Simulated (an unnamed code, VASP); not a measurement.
## NbRu3C: VASP beside the unnamed code

Aim: how closely do two programs agree when they are given the same cell, functional and k mesh? The cell is taken from a series of runs on this material, whose earlier steps may have relaxed, scaled, displaced or heated it; both programs get it as it stands.

Calculated with the unnamed code; plane waves, with VASP 6.6.1 beside it; PBEsol.

## (1) The starting structure

The structure is cubic, space group Pm-3m (No. 221). Conventional cell: a = 4.009 Å, b = 4.009 Å, c = 4.009 Å, α = 90.00°, β = 90.00°, γ = 90.00°. Nearest to Nb lie 12 Ru at 2.83 Å. Ru has 2 C at 2.00 Å and 4 Nb at 2.83 Å and 8 Ru at 2.83 Å nearest. Nearest to C lie 6 Ru at 2.00 Å. Farther neighbours are not listed.

## (2) VASP: zone-centre phonons, PBEsol

Second derivatives magnify differences that forces hide, and they need a tight electronic threshold.

Lines of VASP's logs that name or quote its potential files are left out.

Contents of INCAR:

```
SYSTEM = NbRu3C
PREC = Accurate
ENCUT = 600
EDIFF = 1E-08
NELM = 120
ISMEAR = 1
SIGMA = 0.2
LREAL = .FALSE.
ALGO = Normal
GGA = PS
NBANDS = 36
LASPH = .TRUE.
LORBIT = 11
LWAVE = .FALSE.
LCHARG = .FALSE.
ISIF = 2
IBRION = 8
GGA_COMPAT = .FALSE.
KPAR = 2
```

Contents of POSCAR:

```
NbRu3C
1.0
    4.0090600133      0.0000000000      0.0000000000
    0.0000000000      4.0090600133      0.0000000000
    0.0000000000      0.0000000000      4.0090600133
Nb Ru C
1 3 1
Direct
    0.0000000000      0.0000000000      0.0000000000
    0.0000000000      0.5000000000      0.5000000000
    0.5000000000      0.0000000000      0.5000000000
    0.5000000000      0.5000000000      0.0000000000
    0.5000000000      0.5000000000      0.5000000000
```

Contents of KPOINTS:

```
Automatic mesh
0
Gamma
12 12 12
0 0 0
```

Potentials, in the order of the species: Nb_sv, Ru_pv and C (PBE family, release 64).

Run with:

```bash
$ mpirun -np 2 vasp_std
```

Numbers of over 12 decimals in the logs are rounded to 6 here.

The log of the run:

```text
[banner, memory and clock lines left out]
running    2 mpi-ranks, on    1 nodes
 distrk:  each k-point on    1 cores,    2 groups
 distr:  one band on    1 cores,    1 groups

 POSCAR found type information on POSCAR NbRuC
 POSCAR found :  3 types and       5 ions
|                                                                             |
|               ----> ADVICE to this user running VASP <----                  |
|                                                                             |
|     You enforced a specific xc type in the INCAR file but a different       |
|     [... a line on the potential file left out ...]
|     I HOPE YOU KNOW WHAT YOU ARE DOING!                                     |
|                                                                             |

 LDA part: xc-table for (Slater+PW92), standard interpolation
 POSCAR, INCAR and KPOINTS ok, starting setup
 FFT: planning ... GRIDC
 FFT: planning ... GRID_SOFT
 FFT: planning ... GRID
 WAVECAR not read
 entering main loop
       N       E                     dE             d eps       ncg     rms          rms(c)
DAV:   1     0.781977632600E+03    0.78198E+03   -0.37459E+04  6048   0.196E+03
DAV:   2    -0.125001674181E+02   -0.79448E+03   -0.77920E+03  6356   0.631E+02
DAV:   3    -0.541713913185E+02   -0.41671E+02   -0.39975E+02  9660   0.130E+02
DAV:   4    -0.563043278965E+02   -0.21329E+01   -0.20759E+01  8076   0.236E+01
DAV:   5    -0.564060707066E+02   -0.10174E+00   -0.10087E+00  9340   0.524E+00    0.362E+01
DAV:   6    -0.517487689854E+02    0.46573E+01   -0.25354E+01  8016   0.285E+01    0.863E+00
DAV:   7    -0.516030517491E+02    0.14572E+00   -0.34393E+00 10032   0.939E+00    0.742E+00
DAV:   8    -0.514744959906E+02    0.12856E+00   -0.17909E+00  8536   0.606E+00    0.459E+00
DAV:   9    -0.514147561338E+02    0.59740E-01   -0.29678E-01  8720   0.266E+00    0.153E+00
DAV:  10    -0.514116028066E+02    0.31533E-02   -0.35229E-02  8412   0.942E-01    0.362E-01
DAV:  11    -0.514112356593E+02    0.36715E-03   -0.65600E-03  8264   0.584E-01    0.508E-02
DAV:  12    -0.514112228466E+02    0.12813E-04   -0.48244E-04  8900   0.137E-01    0.392E-02
DAV:  13    -0.514112238476E+02   -0.10010E-05   -0.29445E-05  8424   0.323E-02    0.861E-03
DAV:  14    -0.514112238454E+02    0.22383E-08   -0.25861E-06  9436   0.995E-03    0.347E-03
DAV:  15    -0.514112239046E+02   -0.59200E-07   -0.27173E-07  7288   0.275E-03    0.841E-04
DAV:  16    -0.514112239068E+02   -0.22901E-08   -0.24669E-08  5728   0.120E-03
   1 F= -.51411224E+02 E0= -.51410766E+02  d E =-.137229E-02
 Linear response reoptimize wavefunctions to high precision
DAV:   1    -0.514112239259E+02   -0.19026E-07   -0.45257E-09  4760   0.562E-04
DAV:   2    -0.514112239260E+02   -0.10004E-09   -0.74592E-10  3736   0.194E-04
DAV:   3    -0.514112239260E+02   -0.36380E-10   -0.29254E-10  3656   0.141E-04
 Linear response DOF=           4
 Linear response progress:
  Degree of freedom:   1/  4
       N       E                     dE             d eps       ncg     rms          rms(c)
RMM:   1    -0.598930960595E+00   -0.59893E+00    0.68042E+00 15492   0.176E+01
RMM:   2    -0.505459343890E+00    0.93472E-01   -0.50650E-01 21103   0.316E+00    0.225E-01
RMM:   3    -0.505923294967E+00   -0.46395E-03   -0.31206E-02 25284   0.801E-01    0.132E-01
RMM:   4    -0.506578507503E+00   -0.65521E-03   -0.10072E-02 28908   0.292E-01    0.336E-02
RMM:   5    -0.506752815345E+00   -0.17431E-03   -0.11038E-03 30814   0.115E-01    0.281E-02
RMM:   6    -0.506697347208E+00    0.55468E-04   -0.41832E-04 29961   0.628E-02    0.201E-02
RMM:   7    -0.506377603159E+00    0.31974E-03   -0.17615E-04 28719   0.469E-02    0.702E-03
RMM:   8    -0.506366210710E+00    0.11392E-04   -0.82241E-05 31699   0.243E-02    0.376E-03
RMM:   9    -0.506319361647E+00    0.46849E-04   -0.48114E-05 31867   0.152E-02    0.194E-03
RMM:  10    -0.506320452463E+00   -0.10908E-05   -0.29299E-05 33314   0.103E-02    0.802E-04
RMM:  11    -0.506325295311E+00   -0.48428E-05   -0.19603E-05 31820   0.740E-03    0.743E-04
RMM:  12    -0.506328607193E+00   -0.33119E-05   -0.13001E-05 32600   0.530E-03    0.768E-04
RMM:  13    -0.506332285928E+00   -0.36787E-05   -0.95788E-06 32413   0.416E-03    0.444E-04
RMM:  14    -0.506335991665E+00   -0.37057E-05   -0.76257E-06 34190   0.338E-03    0.187E-04
RMM:  15    -0.506341606170E+00   -0.56145E-05   -0.63756E-06 29324   0.295E-03    0.161E-04
RMM:  16    -0.506340541553E+00    0.10646E-05   -0.48879E-06 28500   0.254E-03    0.753E-05
RMM:  17    -0.506341685792E+00   -0.11442E-05   -0.37284E-06 31619   0.216E-03    0.799E-05
RMM:  18    -0.506342954269E+00   -0.12685E-05   -0.41797E-06 31876   0.190E-03    0.854E-05
RMM:  19    -0.506344051216E+00   -0.10969E-05   -0.27453E-06 30930   0.172E-03    0.794E-05
 first order change of Fermi-energy  -0.17192E-03
 force on displaced ion       1 direction 1 :  -4.527   0.000   0.000
 Linear response progress:
  Degree of freedom:   2/  4
       N       E                     dE             d eps       ncg     rms          rms(c)
RMM:   1    -0.601957584520E+00   -0.60196E+00    0.20226E+00 15510   0.393E+01
RMM:   2    -0.707568890809E+00   -0.10561E+00   -0.14870E-01 20945   0.206E+00    0.168E-01
RMM:   3    -0.707792760251E+00   -0.22387E-03   -0.98348E-03 23902   0.423E-01    0.965E-02
RMM:   4    -0.707624939891E+00    0.16782E-03   -0.17028E-03 26362   0.160E-01    0.308E-02
RMM:   5    -0.707542826263E+00    0.82114E-04   -0.34368E-04 27945   0.682E-02    0.266E-02
RMM:   6    -0.707510526697E+00    0.32300E-04   -0.80262E-05 26665   0.347E-02    0.126E-02
RMM:   7    -0.707470217748E+00    0.40309E-04   -0.34811E-05 29781   0.173E-02    0.631E-03
RMM:   8    -0.707463778198E+00    0.64395E-05   -0.13203E-05 28969   0.960E-03    0.348E-03
RMM:   9    -0.707458380898E+00    0.53973E-05   -0.72044E-06 30684   0.533E-03    0.879E-04
RMM:  10    -0.707458235629E+00    0.14527E-06   -0.29678E-06 33608   0.298E-03    0.352E-04
RMM:  11    -0.707459771122E+00   -0.15355E-05   -0.12103E-06 31672   0.198E-03    0.142E-04
RMM:  12    -0.707460141972E+00   -0.37085E-06    0.20831E-07 33824   0.144E-03    0.488E-05
RMM:  13    -0.707460543450E+00   -0.40148E-06    0.63465E-07 34017   0.112E-03    0.407E-05
RMM:  14    -0.707460918933E+00   -0.37548E-06    0.39091E-07 32321   0.932E-04    0.155E-05
[...]
RMM:  20    -0.707461568243E+00   -0.12329E-06   -0.77604E-07 29239   0.568E-04    0.990E-06
RMM:  21    -0.707461595908E+00   -0.27665E-07   -0.82160E-07 32299   0.546E-04    0.108E-05
RMM:  22    -0.707461629516E+00   -0.33608E-07   -0.81854E-07 31334   0.531E-04    0.888E-06
RMM:  23    -0.707461626440E+00    0.30756E-08   -0.82592E-07 30344   0.518E-04    0.117E-05
RMM:  24    -0.707461661312E+00   -0.34872E-07   -0.79961E-07 30415   0.510E-04    0.837E-06
RMM:  25    -0.707461658760E+00    0.25523E-08   -0.80583E-07 29869   0.502E-04    0.103E-05
RMM:  26    -0.707461659772E+00   -0.10117E-08   -0.82372E-07 25677   0.496E-04    0.103E-05
RMM:  27    -0.707461694439E+00   -0.34667E-07   -0.77524E-07 31349   0.495E-04    0.897E-06
 first order change of Fermi-energy   0.10130E-03
 force on displaced ion       2 direction 1 : -19.854  -0.000  -0.000
 Linear response progress:
  Degree of freedom:   3/  4
       N       E                     dE             d eps       ncg     rms          rms(c)
RMM:   1    -0.568990686627E+00   -0.56899E+00    0.41170E+00 27092   0.402E+01
RMM:   2    -0.677190518849E+00   -0.10820E+00   -0.15325E-01 36876   0.220E+00    0.149E-01
RMM:   3    -0.677674336794E+00   -0.48382E-03   -0.10964E-02 42319   0.486E-01    0.858E-02
RMM:   4    -0.677563649912E+00    0.11069E-03   -0.19926E-03 48040   0.196E-01    0.305E-02
RMM:   5    -0.677470678549E+00    0.92971E-04   -0.37158E-04 51952   0.821E-02    0.253E-02
RMM:   6    -0.677450476594E+00    0.20202E-04   -0.91738E-05 49466   0.361E-02    0.134E-02
RMM:   7    -0.677408878199E+00    0.41598E-04   -0.38117E-05 51855   0.190E-02    0.416E-03
RMM:   8    -0.677396387178E+00    0.12491E-04   -0.14964E-05 54148   0.102E-02    0.346E-03
RMM:   9    -0.677389957658E+00    0.64295E-05   -0.78266E-06 52878   0.596E-03    0.135E-03
RMM:  10    -0.677382182409E+00    0.77752E-05   -0.38213E-06 60039   0.353E-03    0.260E-04
RMM:  11    -0.677383348424E+00   -0.11660E-05   -0.29882E-06 59699   0.213E-03    0.249E-04
RMM:  12    -0.677383875605E+00   -0.52718E-06   -0.11073E-06 60278   0.148E-03    0.147E-04
RMM:  13    -0.677384812840E+00   -0.93724E-06   -0.10587E-06 61049   0.114E-03    0.597E-05
RMM:  14    -0.677385226924E+00   -0.41408E-06   -0.52675E-07 59854   0.915E-04    0.403E-05
RMM:  15    -0.677385473145E+00   -0.24622E-06   -0.33648E-07 59320   0.782E-04    0.193E-05
RMM:  16    -0.677385551454E+00   -0.78309E-07   -0.30827E-07 59766   0.691E-04    0.160E-05
RMM:  17    -0.677385581650E+00   -0.30196E-07   -0.14497E-07 60940   0.625E-04    0.997E-06
RMM:  18    -0.677385620636E+00   -0.38986E-07    0.64083E-08 54282   0.586E-04    0.120E-05
RMM:  19    -0.677385606582E+00    0.14054E-07    0.13565E-07 54689   0.546E-04    0.991E-06
RMM:  20    -0.677385624621E+00   -0.18039E-07    0.22409E-07 57455   0.518E-04    0.112E-05
 first order change of Fermi-energy   0.20166E-03
 force on displaced ion       2 direction 2 :   0.000  -1.905   0.000
 Linear response progress:
  Degree of freedom:   4/  4
       N       E                     dE             d eps       ncg     rms          rms(c)
RMM:   1    -0.133900534128E+00   -0.13390E+00    0.54736E-02 27300   0.176E+00
RMM:   2    -0.122982711756E+00    0.10918E-01   -0.16473E-02 22984   0.454E-01    0.159E-01
RMM:   3    -0.123528323821E+00   -0.54561E-03   -0.28423E-03 21871   0.200E-01    0.770E-02
RMM:   4    -0.124224730407E+00   -0.69641E-03   -0.78619E-04 23814   0.995E-02    0.206E-02
RMM:   5    -0.124330725407E+00   -0.10599E-03   -0.87601E-05 24280   0.388E-02    0.131E-02
RMM:   6    -0.124352559284E+00   -0.21834E-04   -0.22115E-05 24887   0.183E-02    0.579E-03
RMM:   7    -0.124371019151E+00   -0.18460E-04   -0.48893E-06 28334   0.783E-03    0.236E-03
RMM:   8    -0.124370572165E+00    0.44699E-06   -0.97760E-07 26753   0.330E-03    0.168E-03
RMM:   9    -0.124369041027E+00    0.15311E-05   -0.37237E-07 26249   0.181E-03    0.251E-04
RMM:  10    -0.124370033963E+00   -0.99294E-06   -0.18475E-07 31567   0.870E-04    0.109E-04
RMM:  11    -0.124370051539E+00   -0.17576E-07   -0.11220E-07 32683   0.423E-04    0.661E-05
RMM:  12    -0.124370336673E+00   -0.28513E-06   -0.10139E-07 32215   0.292E-04    0.203E-05
RMM:  13    -0.124370250172E+00    0.86501E-07   -0.96710E-08 31821   0.236E-04    0.707E-06
RMM:  14    -0.124370259770E+00   -0.95979E-08   -0.80603E-08 35135   0.201E-04    0.484E-06
 first order change of Fermi-energy  -0.12945E-03
 force on displaced ion       5 direction 1 : -12.728   0.000   0.000
 Linear response finished
```

Hardware: 2 MPI ranks of Intel Xeon Platinum 8259CL at 2.50GHz (Skylake/Cascade Lake), shared host.

(Continued in part 2 of 3.)

[Lines on the potential files, build, host, timing and source positions are cut from VASP's logs without a mark.]

[Logs are printed without paths, hosts, clocks, repeated set-up lines and the standing remarks that a program may print on its own settings, such as how far it seeks lower states.]

[Hosts, paths, dates, database ids (printed as entryN), source tags and the programs' standing remarks are cut or masked in the printed files.]

[VASP runs that did not converge can be left out without a line of their own.]
